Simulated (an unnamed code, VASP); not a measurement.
## NiO: VASP beside the unnamed code

One calculation is typed for both programs; each brings its own data sets. How far apart do they land? The cell is taken from a series of runs on this material, whose earlier steps may have relaxed, scaled, displaced or heated it; both programs get it as it stands.

Method: plane waves, with VASP 6.6.1 beside it; PBE and PBE, DFT+U, in the unnamed code.

In doubt: warnings of the run leave room for a lower electronic state (step 2), so energies may not be the lowest and differences between runs may mislead.

## Step 1: The starting structure

The structure is cubic, space group Fm-3m (No. 225). Conventional cell: a = 4.172 Å, b = 4.172 Å, c = 4.172 Å, α = 90.00°, β = 90.00°, γ = 90.00°. Nearest to Ni lie 6 O at 2.09 Å. Nearest to O lie 6 Ni at 2.09 Å. Farther neighbours and most contacts between anions are not listed.

## Step 2: unnamed code: single point, PBE

The unnamed code runs on its default PAW (the set named soft_2) files.

A single point takes one fixed geometry, so differences don't come from the geometry; what else differs is listed under the comparison.

Contents of input.yaml:

```yaml
crystal:
  lattice:
    - [0.0, -2.085901641, -2.085901641]
    - [-2.085901641, 0.0, -2.085901641]
    - [2.085901641, 2.085901641, -4.171803282]
  atoms:
    - { symbol: Ni, position: [0.5, 0.5, 0.5], spin: 2.0 }
    - { symbol: Ni, position: [0.0, 0.0, 0.0], spin: 2.0 }
    - { symbol: O, position: [0.75, 0.75, 0.75] }
    - { symbol: O, position: [0.25, 0.25, 0.25] }
magnetization:
  spin_polarized: true
kpoints:
  mp_grid: { grid: [10, 10, 10] }
hamiltonian:
  xc: pbe
scf:
  occupations: { method: fermi_dirac, width: 0.05 }
output:
  eigenvalues: true
```

Run with:

```console
> dft run input.yaml --threads 4 --pin off --max-ram 8192MiB --backend cpu --events-out ev --progress --plain --runs-dir out
```

Numbers of over 12 decimals in the logs are rounded to 6 here.

Log:

```text
Engine: dft, aarch64-unknown-linux-gnu
Pseudopotentials: kind: paw
Pseudopotential: Ni, paw, valence charge 18, recommended cutoff 420 eV (normal), Ni.paw
Pseudopotential: O, paw, valence charge 6, recommended cutoff 420 eV (normal), O.paw
Functional definition: PBE
  parameter kappa = 0.804
  parameter beta = 0.066725
  exchange = pbe_x(kappa = kappa, mu = beta*pi^2/3)
  correlation = pbe_c(beta = beta)
Crystal: 4 atoms, lattice volume = 36.303 Å³
Basis set: ecut = 420 eV, 683 PW (Γ)
Bands: 32, of which v1, the nominal top of the filled ones, is band 24 counted from 1 (23 counted from 0)
Symmetry: 24 space group operations
Space group: Fm-3m (ITA 225), of the structure as read, at distance tolerance 3.3e-5 Å
Magnetic group: BNS 225.116 (UNI 1618), of the structure as read, at distance tolerance 3.3e-5 Å
k-points: 116 of 1000
Non-local potential: Ni, projectors of the file, l = 0: 3, l = 1: 2, l = 2: 3, l = 3: 1
Non-local potential: O, projectors of the file, l = 0: 2, l = 1: 2, l = 2: 1
PAW form: soft (Blöchl's): semilocal exchange-correlation on the pseudo side does not see the compensation charge
PAW one-centre angular grid: Ni, 590 points (default); XC on 64 Gauss nodes
PAW one-centre angular grid: O, 110 points (default); XC on 64 Gauss nodes
Initial density: superposition of atomic densities (chi_scale 0.1, normalization cell, long waves kept (reshape's long-wave potential 0.00 eV rms))
Starting moments: Σ|m| = 4 μB on 2 of 4 sites
Initial wavefunctions: pseudopotential atomic-orbital guess
Functional: x = pbe(κ = 0.804, μ = 0.219515), c = pbe(β = 0.066725)
SCF iter   1: F=—  HF=-12809.742264 eV  |F-HF|=—  |Δ(HF+E_count)|=         —  Δρ=2.85e-1 (↑7.92e-2 ↓2.85e-1)  dr2=1.72e1  dr2_m=8.97e0  M=0.999 μB ∫|m|=1.000 μB  β_m=0.30  ethr=3.10e-3  ⟨swp⟩=5.5  Hψ=26713  notcnv=0  defer=9
Mixer restart at iter 1: flushing history
preconditioner: auto → Kerker (q_TF=auto, 2.858 Å⁻¹)  [metal: Δε(μ)=0.005 eV  Ē_g=12.471 eV  σ=0.050 eV  W_gap=0.02  n_scr=16 (ndim 8)  ℏωp=34.9 eV  f_vac=0.000  D(μ)=3.68/eV (n_scr^D=48)]
spin=Collinear: Kerker preconditioning applied to the charge; magnetization (m = ρ↑ − ρ↓) channel mixes plain (no charge-response kernel on spin).
SCF iter   2: F=—  HF=-12810.351908 eV  |F-HF|=—  |Δ(HF+E_count)|=   6.10e-1  Δρ=1.04e-1 (↑4.12e-2 ↓1.04e-1)  dr2=1.61e0  dr2_m=1.43e0  M=2.021 μB ∫|m|=2.022 μB  β_m=0.37  ethr=3.10e-3  ⟨swp⟩=3.0  Hψ=17190  notcnv=0  defer=372
SCF iter   3: F=—  HF=-12811.032749 eV  |F-HF|=—  |Δ(HF+E_count)|=   6.81e-1  Δρ=5.31e-2 (↑1.62e-2 ↓5.31e-2)  dr2=7.17e-1  dr2_m=2.71e-1  M=2.253 μB ∫|m|=2.254 μB  β_m=0.51  ethr=3.10e-3  ⟨swp⟩=2.0  Hψ=10322  notcnv=0  defer=376
SCF iter   4: F=—  HF=-12811.302684 eV  |F-HF|=—  |Δ(HF+E_count)|=   2.70e-1  Δρ=2.89e-2 (↑2.05e-2 ↓2.89e-2)  dr2=5.91e-2  dr2_m=1.73e-1  M=2.782 μB ∫|m|=2.786 μB  β_m=0.76  ethr=1.49e-3  ⟨swp⟩=2.1  Hψ=10827  notcnv=0  defer=384
SCF iter   5: F=—  HF=-12811.328764 eV  |F-HF|=—  |Δ(HF+E_count)|=         —  Δρ=1.26e-2 (↑1.24e-2 ↓1.26e-2)  dr2=5.11e-3  dr2_m=4.97e-2  M=3.170 μB ∫|m|=3.178 μB  β_m=0.76  ethr=1.23e-4  ⟨swp⟩=2.4  Hψ=14193  notcnv=0  defer=415
Mixer restart at iter 5: flushing history
SCF iter   6: F=—  HF=-12811.338269 eV  |F-HF|=—  |Δ(HF+E_count)|=   9.51e-3  Δρ=9.68e-3 (↑9.68e-3 ↓9.64e-3)  dr2=2.65e-3  dr2_m=3.02e-2  M=3.290 μB ∫|m|=3.301 μB  β_m=0.48  ethr=1.06e-5  ⟨swp⟩=2.2  Hψ=13126  notcnv=0  defer=415
SCF iter   7: F=—  HF=-12811.343726 eV  |F-HF|=—  |Δ(HF+E_count)|=   5.46e-3  Δρ=7.13e-3 (↑2.62e-3 ↓7.13e-3)  dr2=6.94e-3  dr2_m=7.11e-3  M=3.422 μB ∫|m|=3.435 μB  β_m=0.71  ethr=5.53e-6  ⟨swp⟩=2.0  Hψ=12933  notcnv=0  defer=415
SCF iter   8: F=—  HF=-12811.341442 eV  |F-HF|=—  |Δ(HF+E_count)|=   2.28e-3  Δρ=4.34e-3 (↑2.19e-3 ↓4.34e-3)  dr2=1.86e-3  dr2_m=2.66e-3  M=3.506 μB ∫|m|=3.522 μB  β_m=0.62  ethr=5.53e-6  ⟨swp⟩=2.0  Hψ=14465  notcnv=0  defer=415
SCF iter   9: F=—  HF=-12811.341718 eV  |F-HF|=—  |Δ(HF+E_count)|=   2.76e-4  Δρ=1.90e-3 (↑7.75e-4 ↓1.90e-3)  dr2=5.15e-4  dr2_m=3.75e-4  M=3.476 μB ∫|m|=3.491 μB  β_m=0.81  ethr=3.87e-6  ⟨swp⟩=2.1  Hψ=12839  notcnv=0  defer=415
SCF iter  10: F=—  HF=-12811.341862 eV  |F-HF|=—  |Δ(HF+E_count)|=   1.44e-4  Δρ=9.27e-4 (↑4.59e-4 ↓9.27e-4)  dr2=6.53e-5  dr2_m=1.45e-4  M=3.463 μB ∫|m|=3.478 μB  β_m=0.83  ethr=1.07e-6  ⟨swp⟩=2.4  Hψ=11978  notcnv=0  defer=440
SCF iter  11: F=—  HF=-12811.341872 eV  |F-HF|=—  |Δ(HF+E_count)|=   1.02e-5  Δρ=1.10e-4 (↑7.10e-5 ↓1.10e-4)  dr2=7.70e-7  dr2_m=2.46e-6  M=3.456 μB ∫|m|=3.470 μB  β_m=0.91  ethr=1.36e-7  ⟨swp⟩=2.0  Hψ=11880  notcnv=0  defer=444
SCF iter  12: F=—  HF=-12811.341873 eV  |F-HF|=—  |Δ(HF+E_count)|=   2.99e-8  Δρ=3.22e-5 (↑1.77e-5 ↓3.22e-5)  dr2=2.60e-7  dr2_m=1.59e-7  M=3.455 μB ∫|m|=3.470 μB  β_m=0.91  ethr=1.60e-9  ⟨swp⟩=2.0  Hψ=13075  notcnv=0  defer=444
SCF iter  13: F=—  HF=-12811.341873 eV  |F-HF|=—  |Δ(HF+E_count)|=   5.65e-8  Δρ=7.16e-6 (↑2.71e-6 ↓7.16e-6)  dr2=2.77e-8  dr2_m=1.93e-9  M=3.455 μB ∫|m|=3.470 μB  β_m=0.96  ethr=5.41e-10  ⟨swp⟩=2.0  Hψ=10166  notcnv=0  defer=444
SCF iter  14: F=-12811.341873 eV  HF=-12811.341873 eV  |F-HF|=2.11e-10  |Δ(HF+E_count)|=   1.66e-9  Δρ=8.33e-7 (↑4.71e-7 ↓8.33e-7)  dr2=5.57e-10  dr2_m=2.36e-11  M=3.455 μB ∫|m|=3.470 μB  ethr=5.77e-11  ⟨swp⟩=7.0  Hψ=25750  notcnv=0
SCF 1 converged in 14 iterations: F = -12811.341873 eV  dr2 = 5.57e-10
  greatest PAW one-centre occupation: 1.002 electrons in one spin orbital (limit 2), on the Ni atom at site 1 (counted from 0), in its partial waves of l = 1
WARN: an SCF from antiferromagnetic starting moments (-2.00, 2.00, 0.00, 0.00 Bohr magnetons, atom by atom) was not made, by what the run has read of turns of its moments that order reads lower: the deck asks for what bars it, or types moments that do (magnetization.spin_polarized, in the input reference, names some of the keys), or the run goes by scf.lower_state_search: light, the default, which as a rule tries one only behind a close that has lost an order of both signs, or on which an open d or half-filled 4f shell of a PAW file has lost a moment that was set nearer to Hund's than to what is left; [rest of the remark cut]
SCF converged after 14 iterations
Magnetization: 3.4551 μB (25.7276 up, 22.2724 down)
Absolute magnetization: 3.4686 μB (∫|ρ↑−ρ↓|, with the PAW one-centre terms)
Spin contamination: 0.0137 ħ² per cell (⟨S²⟩ above its minimum at these occupations)
Per-site moments (μB) at R_I (Å): [(1.398409, 0.860434), (1.398409, 0.860434), (0.273855, 0.860434), (0.273855, 0.860434)]
Free energy (F): -12811.341873 eV
Harris-Foulkes:  -12811.341873 eV  (|F-HF|=2.11e-10)
Internal energy: -12811.321937 eV  (E = F + TS)
E sigma→0 (E₀):  -12811.331905 eV
Entropy (-TS):   -0.019935 eV (-4.984 meV/atom)
Fermi energy:    14.530490 eV
--- Per-component energies (eV) ---
  E_band       = -650.484806
  E_kinetic    = 904.385853
  E_local      = -7985.872094  (includes V_loc(G=0)·N_el)
  E_nonlocal   = 1385.661542
  E_hartree    = 3290.607689
  E_xc         = -312.141207
  E_vxc        = -400.432342  (∫ρ·V_xc dr)
  E_paw        = -3584.372159  (= ΣΔE_a)
  E_vpaw       = -1135.450125  (= ΣTr[D̂ρ^β])
  E_aug_tail   = 0.006259  (compensation charges beyond the density's cutoff)
  E_ewald      = -6509.597821
  E_smearing   = -0.019935  (= −TS)
  E_closure    = 0.000000  (closes the sum)
  Σ components = -12811.341873   (vs F -12811.341873, Δ=0.00e0)
--- Band table (eV; the first three rows and the last of 232) ---
  k-point 0 ↑: bands = [... 20 lower, 11.8680, 12.5739, 12.5739, 13.1068, 14.8161, 14.8161, 15.9996, 20.0574, ... 4 higher]
  k-point 1 ↑: bands = [... 20 lower, 12.0159, 12.5539, 12.5539, 13.0734, 14.7688, 14.7688, 16.1919, 20.0369, ... 4 higher]
  k-point 2 ↑: bands = [... 20 lower, 12.4465, 12.4962, 12.4962, 12.9817, 14.6304, 14.6304, 16.6903, 19.9432, ... 4 higher]
  k-point 115 ↓: bands = [... 20 lower, 13.8704, 13.8704, 15.2682, 15.2682, 15.8796, 15.8796, 23.0782, 23.0782, ... 4 higher]
```

Run time: 6.9 s. Hardware: 4 threads of Arm Neoverse V1, shared host; peak memory 0.5 GiB.

## Step 3: VASP: single point, PBE

The same cell, functional, mesh and smearing now go to VASP, with its own data sets.

Lines of VASP's logs that name or quote its potential files are left out.

Contents of INCAR:

```
SYSTEM = NiO
PREC = Accurate
ENCUT = 520
EDIFF = 1E-06
NELM = 200
ISMEAR = -1
SIGMA = 0.05
LREAL = .FALSE.
ALGO = Normal
GGA = PE
NBANDS = 26
ISPIN = 2
MAGMOM = 1.4 1.4 0.27 0.27
LASPH = .TRUE.
LMAXMIX = 4
LORBIT = 11
LWAVE = .FALSE.
LCHARG = .FALSE.
ISIF = 2
GGA_COMPAT = .FALSE.
KPAR = 2
```

Contents of POSCAR:

```
NiO
1.0
    0.0000000000     -2.0859016410     -2.0859016410
   -2.0859016410      0.0000000000     -2.0859016410
    2.0859016410      2.0859016410     -4.1718032820
Ni O
2 2
Direct
    0.5000000000      0.5000000000      0.5000000000
    0.0000000000      0.0000000000      0.0000000000
    0.7500000000      0.7500000000      0.7500000000
    0.2500000000      0.2500000000      0.2500000000
```

Contents of KPOINTS:

```
Automatic mesh
0
Gamma
10 10 10
0 0 0
```

PAW data sets: Ni and O (PBE family, release 64).

Run with:

```console
> mpirun -np 2 vasp_std
```

Log:

```text
[banner, memory and clock lines left out]
running    2 mpi-ranks, on    1 nodes
 distrk:  each k-point on    1 cores,    2 groups
 distr:  one band on    1 cores,    1 groups

 POSCAR found type information on POSCAR NiO
 POSCAR found :  2 types and       4 ions
 LDA part: xc-table for (Slater+PW92), standard interpolation
 POSCAR, INCAR and KPOINTS ok, starting setup
 FFT: planning ... GRIDC
 FFT: planning ... GRID_SOFT
 FFT: planning ... GRID
 WAVECAR not read
 entering main loop
       N       E                     dE             d eps       ncg     rms          rms(c)
DAV:   1     0.251966013712E+03    0.25197E+03   -0.14857E+04 12584   0.159E+03
DAV:   2    -0.269073621586E+01   -0.25466E+03   -0.22934E+03 12622   0.350E+02
DAV:   3    -0.268952756896E+02   -0.24205E+02   -0.22966E+02 13210   0.119E+02
DAV:   4    -0.273983772799E+02   -0.50310E+00   -0.50089E+00 13494   0.174E+01
DAV:   5    -0.274101315317E+02   -0.11754E-01   -0.11753E-01 14144   0.258E+00    0.214E+01
DAV:   6    -0.251198584899E+02    0.22903E+01   -0.27675E+01 15322   0.872E+01    0.257E+01
DAV:   7    -0.229063768530E+02    0.22135E+01   -0.74211E+00 14768   0.676E+01    0.870E+00
DAV:   8    -0.229424856018E+02   -0.36109E-01   -0.93117E-01 14830   0.999E+00    0.554E+00
DAV:   9    -0.229410275330E+02    0.14581E-02   -0.83136E-02 17452   0.381E+00    0.138E+00
DAV:  10    -0.229466511102E+02   -0.56236E-02   -0.18013E-02 13042   0.111E+00    0.328E-01
DAV:  11    -0.229471761785E+02   -0.52507E-03   -0.10405E-03 16428   0.331E-01    0.203E-01
DAV:  12    -0.229472142213E+02   -0.38043E-04   -0.11251E-04 14998   0.138E-01    0.724E-02
DAV:  13    -0.229472163213E+02   -0.21000E-05   -0.31953E-05 16146   0.775E-02    0.209E-02
DAV:  14    -0.229472172517E+02   -0.93034E-06   -0.61808E-06 14006   0.489E-02
   1 F= -.22947217E+02 E0= -.22936237E+02  d E =-.219601E-01  mag=     3.3610
```

From OUTCAR (step 3):

```text
ion  position               nearest neighbor table
   1  0.500  0.500  0.500-   4 2.09   4 2.09   3 2.09   4 2.09   3 2.09   3 2.09   2 2.95   2 2.95
                             2 2.95   2 2.95   2 2.95   2 2.95
   2  0.000  0.000  0.000-   3 2.09   3 2.09   3 2.09   4 2.09   4 2.09   4 2.09   1 2.95   1 2.95
                             1 2.95   1 2.95   1 2.95   1 2.95
   3  0.750  0.750  0.750-   1 2.09   1 2.09   1 2.09   2 2.09   2 2.09   2 2.09
   4  0.250  0.250  0.250-   2 2.09   2 2.09   1 2.09   2 2.09   1 2.09   1 2.09

  LATTYP: Found a trigonal (rhomboedric) cell.
 ALAT       =     5.1093946741
 COS(alpha) =     0.8333333333

 Subroutine GETGRP returns: Found 12 space group operations
 (whereof 12 operations were pure point group operations)

The static configuration has the point symmetry D_3d.

 Found    116 irreducible k-points:

   k-points           NKPTS =    116   k-points in BZ     NKDIM =    116   number of bands    NBANDS=     26

   dimension x,y,z NGX =    24 NGY =   24 NGZ =   40
   dimension x,y,z NGXF=    48 NGYF=   48 NGZF=   80

   ENCUT  =  520.0 eV  38.22 Ry    6.18 a.u.   5.48  5.48  9.50*2*pi/ulx,y,z

   NELECT =      32.0000    total number of electrons

 k-points in reciprocal lattice and weights: Automatic mesh
   0.00000000  0.00000000  0.00000000       0.001
   0.10000000  0.00000000  0.00000000       0.006
   0.20000000  0.00000000  0.00000000       0.006
   0.30000000  0.00000000  0.00000000       0.006
   0.40000000  0.00000000  0.00000000       0.006
   0.50000000  0.00000000  0.00000000       0.003
   0.10000000  0.10000000  0.00000000       0.006
   0.20000000  0.10000000  0.00000000       0.012
   0.30000000  0.10000000  0.00000000       0.012
[...]
-0.10000000 -0.10000000  0.40000000       0.006
   0.00000000  0.00000000  0.50000000       0.001

 average (electrostatic) potential at core
       1 -83.8061       2 -83.8061       3 -68.1179       4 -68.1179

 E-fermi :   7.9553

 spin component 1
 k-point     1 :       0.0000    0.0000    0.0000
  band No.  band energies     occupation
    ...
     12       5.3208      1.00000
     13       5.3211      1.00000
     14       6.0240      1.00000
     15       6.0240      1.00000
     16       6.5554      1.00000
     17       8.2738      0.00171
     18       8.2739      0.00171
     19       9.5020      0.00000
     20      13.5505      0.00000
     21      17.9476      0.00000
    ...

 k-point     2 :       0.1000    0.0000    0.0000
  band No.  band energies     occupation
    ...
     13       5.9068      1.00000
     14       5.9557      1.00000
     15       6.0268      1.00000
     16       6.5196      1.00000
     17       7.8457      0.89952
     18       8.1705      0.01335
     19      10.1602      0.00000
     20      14.1471      0.00000
     21      17.8029      0.00000
     22      21.1585      0.00000
    ...

 k-point     3 :       0.2000    0.0000    0.0000
  band No.  band energies     occupation
    ...
     14       6.2891      1.00000
     15       6.4360      1.00000
     16       6.6670      1.00000
     17       7.0396      1.00000
     18       7.9032      0.73936
     19      11.6022      0.00000
     20      15.4800      0.00000
     21      17.4330      0.00000
     22      19.7091      0.00000
     23      21.9943      0.00000
    ...

 k-point     4 :       0.3000    0.0000    0.0000
  band No.  band energies     occupation
    ...
     14       6.3353      1.00000
     15       6.5344      1.00000
     16       6.6750      1.00000
     17       7.1280      1.00000
     18       7.5620      0.99962
     19      13.1431      0.00000
     20      16.7918      0.00000
     21      16.9939      0.00000
     22      18.6400      0.00000
     23      20.2271      0.00000
    ...

 k-point     5 :       0.4000    0.0000    0.0000
  band No.  band energies     occupation
    ...
     14       6.4182      1.00000
     15       6.5485      1.00000
     16       6.8831      1.00000
     17       7.1828      1.00000
     18       7.2368      1.00000
     19      14.4407      0.00000
     20      16.2461      0.00000
     21      17.4063      0.00000
     22      18.6982      0.00000
     23      18.8187      0.00000
    ...

 k-point     6 :       0.5000    0.0000    0.0000
  band No.  band energies     occupation
    ...
     14       6.4355      1.00000
     15       6.8629      1.00000
     16       6.8629      1.00000
     17       7.0149      1.00000
     18       7.0149      1.00000
     19      15.4343      0.00000
     20      15.4343      0.00000
     21      17.7225      0.00000
     22      17.7225      0.00000
     23      19.6092      0.00000
    ...

  Total        1.2208529      1.2208529      1.2208529      0.0070535     -0.0070535     -0.0070535
  in kB       53.8806024     53.8806024     53.8806024      0.3112957     -0.3112957     -0.3112957
  external PRESSURE =      53.8806024 kB  Pullay stress =       0.0000000 kB

  energy-cutoff  :      520.00
  volume of cell :       36.30
      direct lattice vectors                 reciprocal lattice vectors
     0.000000000 -2.085901641 -2.085901641     0.119852248 -0.359556743 -0.119852248
    -2.085901641  0.000000000 -2.085901641    -0.359556743  0.119852248 -0.119852248
     2.085901641  2.085901641 -4.171803282     0.119852248  0.119852248 -0.119852248

 POSITION                                       TOTAL-FORCE (eV/Angst)
 -----------------------------------------------------------------------------------
      0.00000      0.00000     -4.17180         0.000000      0.000000     -0.000000
      0.00000      0.00000      0.00000         0.000000     -0.000000      0.000000
      0.00000      0.00000     -6.25770        -0.000000     -0.000000     -0.000000
      0.00000      0.00000     -2.08590        -0.000000     -0.000000      0.000000
 -----------------------------------------------------------------------------------
    total drift:                               -0.000000     -0.000000      0.000000

  FREE ENERGIE OF THE ION-ELECTRON SYSTEM (eV)
  ---------------------------------------------------
  free  energy   TOTEN  =       -22.9472172517 eV

  energy  without entropy=      -22.9252571515  energy(sigma->0) =      -22.93623720

 total charge
# of ion       s       p       d       tot
------------------------------------------
    1        0.333   0.407   8.256   8.996
    2        0.333   0.407   8.256   8.996
    3        1.557   3.422   0.000   4.979
    4        1.557   3.422   0.000   4.979
--------------------------------------------------
tot          3.780   7.657  16.512  27.949

 magnetization (x)
# of ion       s       p       d       tot
------------------------------------------
    1        0.012   0.015   1.363   1.389
    2        0.012   0.015   1.363   1.389
    3        0.028   0.222   0.000   0.250
    4        0.028   0.222   0.000   0.250
--------------------------------------------------
tot          0.078   0.475   2.725   3.278

[... 6 further parts left out ...]
```

Oxides and halides of Ni are often magnetic insulators, and a metal at this level, without U or exact exchange, may be an artefact.

## Step 4: Comparison

Known differences besides the potentials themselves: VASP starts from the moments at which the unnamed code ended; the data sets hold 48 valence electrons in the unnamed code (on its default PAW (the set named soft_2) files) and 32 in VASP; the cutoff is 420 eV in the unnamed code and 520 eV in VASP; site moments are counted in spheres of each program's own size. Total energies have different zeros and are not compared.

Both answers:

| quantity | unnamed code | VASP | difference |
| --- | --- | --- | --- |
| total moment (μB) | 3.46 | 3.36 | +0.09 |
| moment on Ni1 (μB) | 1.40 | 1.39 | +0.01 |
| moment on Ni2 (μB) | 1.40 | 1.39 | +0.01 |
| moment on O3 (μB) | 0.27 | 0.25 | +0.02 |
| moment on O4 (μB) | 0.27 | 0.25 | +0.02 |

[end of part 1 of 2]

[Lines on the potential files, build, host, timing and source positions are cut from VASP's logs without a mark.]

[Logs are printed without paths, hosts, clocks, repeated set-up lines and the standing remarks that a program may print on its own settings, such as how far it seeks lower states.]

[Hosts, paths, dates, database ids (printed as entryN), source tags and the programs' standing remarks are cut or masked in the printed files.]

[VASP runs that did not converge can be left out without a line of their own.]
